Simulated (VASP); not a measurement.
# Hf in VASP: relaxation of the atoms with PBE+D3(BJ)

Aim: the relaxation of the atoms of Hf with PBE+D3(BJ).

Everything below comes from runs of VASP 6.6.1. Logs are shortened: lines on timing, memory, paths and dates and some standing lists are left out, and cuts for length are marked.

### Step 1. The cell of the first run

The cell holds a slab with vacuum, 4 atoms: a = 3.171 Å, b = 5.017 Å, c = 17.662 Å, α = 90.00°, β = 90.00°, γ = 90.00°.

### Step 2. Relaxation of the atoms, PBE+D3(BJ)

The input, INCAR:

```
  ALGO = Normal
  DIPOL = 0.5 0.5 0.500
  EDIFF = 1E-6
  EDIFFG = -0.03
  ENCUT = 520
  GGA = PE
  IBRION = 2
  IDIPOL = 3
  ISIF = 2
  ISMEAR = 0
  IVDW = 12
  LASPH = True
  LCHARG = False
  LDIPOL = True
  LREAL = False
  LWAVE = False
  NELM = 60
  NSW = 70
  PREC = Accurate
  SIGMA = 0.1
```

The input, KPOINTS:

```
k-points
0
Gamma
  9 6 1
```

The input, POSCAR:

```
Hf
1.0
    3.1711760703      0.0000000000      0.0000000000
    0.0000000000      5.0167614026      0.0000000000
    0.0000000000      0.0000000000     17.6617587156
Hf
4
Selective dynamics
Direct
    0.0000000000      0.7500000000      0.3963365208  F F F
    0.5000000000      0.2500000000      0.4481682604  F F F
    0.5000000000      0.7500000000      0.5518317396  T T T
    0.0000000000      0.2500000000      0.6036634792  T T T
```

Potentials or basis: VASP PAW PBE potentials, release 64 (Hf_pv).

The run is started by

```console
cat potpaw_PBE.64/Hf_pv/POTCAR > POTCAR
mpirun -np 1 vasp_std > vasp.out
```

OUTCAR:

```text
EDIFF = 1E-6
   EDIFFG = -0.03
   ENCUT = 520
   GGA = PE
   IBRION = 2
   ISIF = 2
   ISMEAR = 0
   IVDW = 12
   LASPH = True
   LREAL = False
   NELM = 60
   NSW = 70
   PREC = Accurate
 IVDW          = 12

 ion  position               nearest neighbor table
   1  0.000  0.750  0.396-   2 3.11   2 3.11   2 3.11   2 3.11   3 3.17   3 3.17
   2  0.500  0.250  0.448-   3 3.11   3 3.11   1 3.11   1 3.11   1 3.11   1 3.11   4 3.17   4 3.17

   3  0.500  0.750  0.552-   2 3.11   2 3.11   4 3.11   4 3.11   4 3.11   4 3.11   1 3.17   1 3.17

   4  0.000  0.250  0.604-   3 3.11   3 3.11   3 3.11   3 3.11   2 3.17   2 3.17

  LATTYP: Found a simple orthorhombic cell.
 ALAT       =     3.1711760703
 B/A-ratio  =     1.5819876574
 C/A-ratio  =     5.5694664453

  Lattice vectors:

 A1 = (   3.1711760703,   0.0000000000,   0.0000000000)
 A2 = (   0.0000000000,   5.0167614026,   0.0000000000)
 A3 = (   0.0000000000,   0.0000000000,  17.6617587156)

Analysis of symmetry for initial positions (statically):
=====================================================================
 Subroutine PRICEL returns:
 Original cell was already a primitive cell.

 Routine SETGRP: Setting up the symmetry group for a
 simple orthorhombic supercell.

 Subroutine GETGRP returns: Found  8 space group operations
 (whereof  4 operations were pure point group operations)
 out of a pool of  8 trial point group operations.

The static configuration has the point symmetry C_2h.
 The point group associated with its full space group is D_2h.

Analysis of symmetry for dynamics (positions and initial velocities):
=====================================================================
 Subroutine PRICEL returns:
 Original cell was already a primitive cell.

 Routine SETGRP: Setting up the symmetry group for a
 simple orthorhombic supercell.

 Subroutine GETGRP returns: Found  8 space group operations
 (whereof  4 operations were pure point group operations)
 out of a pool of  8 trial point group operations.

The dynamic configuration has the point symmetry C_2h.
 The point group associated with its full space group is D_2h.

Analysis of constrained symmetry for selective dynamics:
=====================================================================
 Subroutine PRICEL returns:
 Original cell was already a primitive cell.

 Routine SETGRP: Setting up the symmetry group for a
 simple orthorhombic supercell.

 Subroutine GETGRP returns: Found  4 space group operations
 (whereof  2 operations were pure point group operations)
 out of a pool of  8 trial point group operations.

The constrained configuration has the point symmetry C_1h.
 The point group associated with its full space group is C_2v.

 Subroutine INISYM returns: Found  4 space group operations
 (whereof  2 operations are pure point group operations),
 and found     1 'primitive' translations

----------------------------------------------------------------------------------------

                                     Primitive cell

  volume of cell :     280.9815

  direct lattice vectors                    reciprocal lattice vectors
     3.171176070  0.000000000  0.000000000     0.315340422  0.000000000  0.000000000
     0.000000000  5.016761403  0.000000000     0.000000000  0.199331784  0.000000000
     0.000000000  0.000000000 17.661758716     0.000000000  0.000000000  0.056619503

  length of vectors
     3.171176070  5.016761403 17.661758716     0.315340422  0.199331784  0.056619503

  position of ions in fractional coordinates (direct lattice)
     0.000000000  0.750000000  0.396336521
     0.500000000  0.250000000  0.448168260
     0.500000000  0.750000000  0.551831740
     0.000000000  0.250000000  0.603663479

  ion indices of the primitive-cell ions
   primitive index   ion index
                 1           1
                 2           2
                 3           3
                 4           4
[... 21 lines left out ...]

 Subroutine IBZKPT returns following result:
 ===========================================

 Found     20 irreducible k-points:

 Following reciprocal coordinates:
            Coordinates               Weight
  0.000000  0.000000  0.000000      1.000000
  0.111111  0.000000  0.000000      2.000000
  0.222222  0.000000  0.000000      2.000000
  0.333333  0.000000  0.000000      2.000000
  0.444444  0.000000  0.000000      2.000000
  0.000000  0.166667  0.000000      2.000000
[... 12 lines left out ...]
  0.333333  0.500000  0.000000      2.000000
  0.444444  0.500000  0.000000      2.000000
   k-points           NKPTS =     20   k-points in BZ     NKDIM =     20   number of bands    NBANDS=     24
   number of dos      NEDOS =    301   number of ions     NIONS =      4
   total plane-waves  NPLWV = 134400
   dimension x,y,z NGX =    24 NGY =   40 NGZ =  140
   dimension x,y,z NGXF=    48 NGYF=   80 NGZF=  280
   ions per type =               4
   NGX,Y,Z   is equivalent  to a cutoff of  12.58, 13.26, 13.18 a.u.
   NGXF,Y,Z  is equivalent  to a cutoff of  25.16, 26.51, 26.36 a.u.
 SYSTEM =  unknown system
   PREC   = accura    normal or accurate (medium, high low for compatibility)
   ISTART =      0    job   : 0-new  1-cont  2-samecut
   ICHARG =      2    charge: 1-file 2-atom 10-const
   ISPIN  =      1    spin polarized calculation?
   LNONCOLLINEAR =      F non collinear calculations
   LSORBIT =      F    spin-orbit coupling
   LASPH  =      T    aspherical Exc in radial PAW
   ENCUT  =  520.0 eV  38.22 Ry    6.18 a.u.   5.90  9.33 32.84*2*pi/ulx,y,z
   NELM   =     60;   NELMIN=  2; NELMDL= -5     # of ELM steps
   EDIFF  = 0.1E-05   stopping-criterion for ELM
   LREAL  =      F    real-space projection
   EDIFFG = -.3E-01   stopping-criterion for IOM
   NSW    =     70    number of steps for IOM
   IBRION =      2    ionic relax: 0-MD 1-quasi-New 2-CG
   NFREE  =      1    steps in history (QN), initial steepest desc. (CG)
   ISIF   =      2    stress and relaxation
   ISYM   =      2    0-nonsym 1-usesym 2-fastsym
   POTIM  = 0.5000    time-step for ionic-motion
   TEBEG  =    0.0;   TEEND  =   0.0 temperature during run
   PSTRESS=    0.0 pullay stress
   NELECT =      40.0000    total number of electrons
   NUPDOWN=      -1.0000    fix difference up-down
   EMIN   =  10.00;   EMAX   =-10.00  energy-range for DOS
   EFERMI =   0.00;   METHOD = LEGACY
   ISMEAR =     0;   SIGMA  =   0.10  broadening in eV -4-tet -1-fermi 0-gaus
   EFERMI_NEDOS =   21; number of points for ismear=-14 and -15
   IALGO  =     38    algorithm
   IMIX   =      4    mixing-type and parameters
     AMIX     =   0.40;   BMIX     =  1.00
     AMIX_MAG =   1.60;   BMIX_MAG =  1.00
  volume/ion in A,a.u.               =      70.25       474.04
  Fermi-wavevector in a.u.,A,eV,Ry     =   0.854809  1.615354  9.941748  0.730698
  Thomas-Fermi vector in A             =   1.971462
   LORBIT       =      0    0 simple, 1 ext, 2 COOP (PROOUT), +10 PAW based schemes
   GGA     = PE    functional components
   LHFCALC =     F    Hartree Fock is set to
   AEXX    =    0.0000 exact exchange contribution
   IVDW    =    12    specifies the selected vdW correction
   LEPSILON=     F    determine dielectric tensor
   LRPA    =     F    only Hartree local field effects (RPA)
 conjugate gradient relaxation of ions
 non-spin polarized calculation
 Gauss-broadening in eV      SIGMA  =   0.10
  energy-cutoff  :      520.00
  volume of cell :      280.98
 maximum number of plane-waves:      7602
 NGX is ok and might be reduce to    24
   NGX = 11   NGY = 19   NGZ = 65

--------------------------------------- Ionic step        1  -------------------------------------------

 number of electron      39.9999992 magnetization

 Free energy of the ion-electron system (eV)
  ---------------------------------------------------
  ext. energy  EPLUGINS =         0.00000000
  ---------------------------------------------------
  free energy    TOTEN  =       -35.88025782 eV

  energy without entropy =      -35.84870926  energy(sigma->0) =      -35.86448354

------------------------ aborting loop because EDIFF is reached ----------------------------------------

 Edisp (eV)   -0.97879

 E8    (eV) :    -0.5494
[... 161 lines left out ...]
 number of electron      39.9999991 magnetization

------------------------ aborting loop because EDIFF is reached ----------------------------------------

 vacuum level on the upper side and lower side of the slab       (xc-potential included)        -0.195        -0.348

 Edisp (eV)   -0.99369

 E8    (eV) :    -0.5584

  FORCE on cell =-STRESS in cart. coord.  units (eV):
  Direction    XX          YY          ZZ          XY          YZ          ZX
  --------------------------------------------------------------------------------------
  -------------------------------------------------------------------------------------
  Total      -4.18515    -0.76398    -0.53251     0.00000     0.00000     0.00000
  in kB     -23.86405    -4.35626    -3.03640     0.00000     0.00000     0.00000
  external pressure =      -10.42 kB  Pullay stress =        0.00 kB
[... 61 lines left out ...]
  FREE ENERGIE OF THE ION-ELECTRON SYSTEM (eV)
  ---------------------------------------------------
  free  energy   TOTEN  =       -36.9479230435 eV

  energy  without entropy=      -36.9127717946  energy(sigma->0) =      -36.93034742

 dipolmoment           0.000000      0.000000     -0.017717 electrons x Angstroem

--------------------------------------- Ionic step        7  -------------------------------------------

 number of electron      39.9999992 magnetization

 dipolmoment           0.000000      0.000000      0.002737 electrons x Angstroem

 Free energy of the ion-electron system (eV)
  ---------------------------------------------------
  ext. energy  EPLUGINS =         0.00000000
  ---------------------------------------------------
  free energy    TOTEN  =       -35.95466207 eV

  energy without entropy =      -35.92072963  energy(sigma->0) =      -35.93769585

 E-fermi :  -0.9453     XC(G=0):  -4.6774

 val. band max:       -0.9505946576   @ k =   0.3333   0.1667   0.0000
 cond. band min:      -0.9198292588   @ k =   0.1111   0.1667   0.0000
 fundamental gap:      0.0307653988
 Fermi energy:        -0.9453283016

 k-point     1 :       0.0000    0.0000    0.0000
  band No.  band energies     occupation
      1     -32.2337      2.00000
      2     -32.1969      2.00000
      3     -32.1802      2.00000
      4     -32.0379      2.00000
      5     -31.6965      2.00000
      6     -31.6407      2.00000
[... 529 lines left out ...]
     23       0.0382      0.00000
     24       0.0518      0.00000

------------------------ aborting loop because EDIFF is reached ----------------------------------------

 vacuum level on the upper side and lower side of the slab       (xc-potential included)         0.008        -0.022

 Edisp (eV)   -0.99596

 E8    (eV) :    -0.5598

  FORCE on cell =-STRESS in cart. coord.  units (eV):
  Direction    XX          YY          ZZ          XY          YZ          ZX
  --------------------------------------------------------------------------------------
  -------------------------------------------------------------------------------------
  Total      -3.90997    -0.07618    -0.10166     0.00000     0.00000     0.00000
  in kB     -22.29495    -0.43436    -0.57966     0.00000     0.00000     0.00000
  external pressure =       -7.77 kB  Pullay stress =        0.00 kB
[... 19 lines left out ...]
  FREE ENERGIE OF THE ION-ELECTRON SYSTEM (eV)
  ---------------------------------------------------
  free  energy   TOTEN  =       -36.9506222588 eV

  energy  without entropy=      -36.9166898242  energy(sigma->0) =      -36.93365604

 reached required accuracy - stopping structural energy minimisation

 vacuum level on the upper side and lower side of the slab         2.958         2.929
```

Run time: 20 min. Hardware: 1 thread of Intel Xeon 6975P-C, shared host; peak memory 0.44 GiB.

What came out:

* Free energy: -36.9506 eV
* Energy gained by relaxing: 22.9 meV/atom
* Ionic steps: 7
* Band gap on the k mesh: zero (band 20 reaches -0.51 eV, above the bottom of band 21 at -1.21 eV)
* Dispersion energy per atom: -0.249 eV

Step by step:
| step | energy change (eV) | largest force on free atoms (eV/Å) | pressure (GPa) |
| --- | --- | --- | --- |
| 1 | 0.0000 | 0.5269 | -2.28 |
| 2 | -0.0164 | 0.4652 | -2.13 |
| 3 | -0.0557 | 0.2970 | -1.69 |
| 4 | -0.0754 | 0.3488 | -0.70 |
| 5 | -0.0793 | 0.3003 | -1.04 |
| 6 | -0.0889 | 0.1475 | -0.91 |
| 7 | -0.0916 | 0.0075 | -0.78 |

Final structure:
```
Hf
1.0
     3.17118    0.00000    0.00000
     0.00000    5.01676    0.00000
     0.00000    0.00000   17.66176
Hf
4
Cartesian
  0.0000 3.7626 7.0000
  1.5856 1.2542 7.9154
  1.5856 3.7626 9.5578
  0.0000 1.2542 10.4563
```

Levels at points of the mesh, in eV from the Fermi level:
| k point | band 17 | band 18 | band 19 | band 20 | band 21 | band 22 | band 23 | band 24 |
| --- | --- | --- | --- | --- | --- | --- | --- | --- |
| (0.00, 0.00, 0.00) | -1.59 | -0.41 | -0.36 | 0.44 | 0.71 | 0.87 | 0.90 | 1.37 |
| (0.00, 0.50, 0.00) | -0.92 | -0.91 | -0.47 | -0.46 | 0.48 | 0.48 | 0.81 | 0.85 |

Caveat: spin-orbit coupling is left out, which moves the levels of the heavy elements.
